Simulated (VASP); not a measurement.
A run of VASP 6.6.1:

INCAR

```
  ALGO = Normal
  EDIFF = 1E-6
  ENCUT = 520
  GGA = PE
  ISIF = 2
  ISMEAR = 0
  LASPH = T
  LCHARG = F
  LREAL = F
  LWAVE = F
  NBANDS = 37
  NELM = 100
  PREC = Accurate
  SIGMA = 0.1
```

The input KPOINTS:

```
k-points
0
Gamma
  4 6 4
```

File POSCAR:

```
MoRh
1.0
    4.4560782771      0.0000000000      0.0000000000
    0.0000000000      2.7363555702      0.0000000000
    0.0000000000      0.0000000000      4.8324577712
Mo Rh
2 2
Direct
    0.7500000000      0.0000000000      0.1713102680
    0.2500000000      0.0000000000      0.8286897320
    0.7500000000      0.5000000000      0.6744247928
    0.2500000000      0.5000000000      0.3255752072
```

Potentials or basis: VASP PAW PBE potentials, release 64 (Mo_sv, Rh_pv).

Run with:

```bash
$ cat potpaw_PBE.64/Mo_sv/POTCAR potpaw_PBE.64/Rh_pv/POTCAR > POTCAR
$ mpirun -np 1 vasp_std > vasp.out
```

Hardware: 1 thread of Intel(R) Xeon(R) Platinum 8559C (Emerald Rapids), on a shared host.

Estimate the wall time of this run.

Wall time 26 s on 1 thread of Intel(R) Xeon(R) Platinum 8559C (Emerald Rapids), with other jobs on the host, peak memory 0.2 GiB. Counts: scf iterations 13, k points 36.
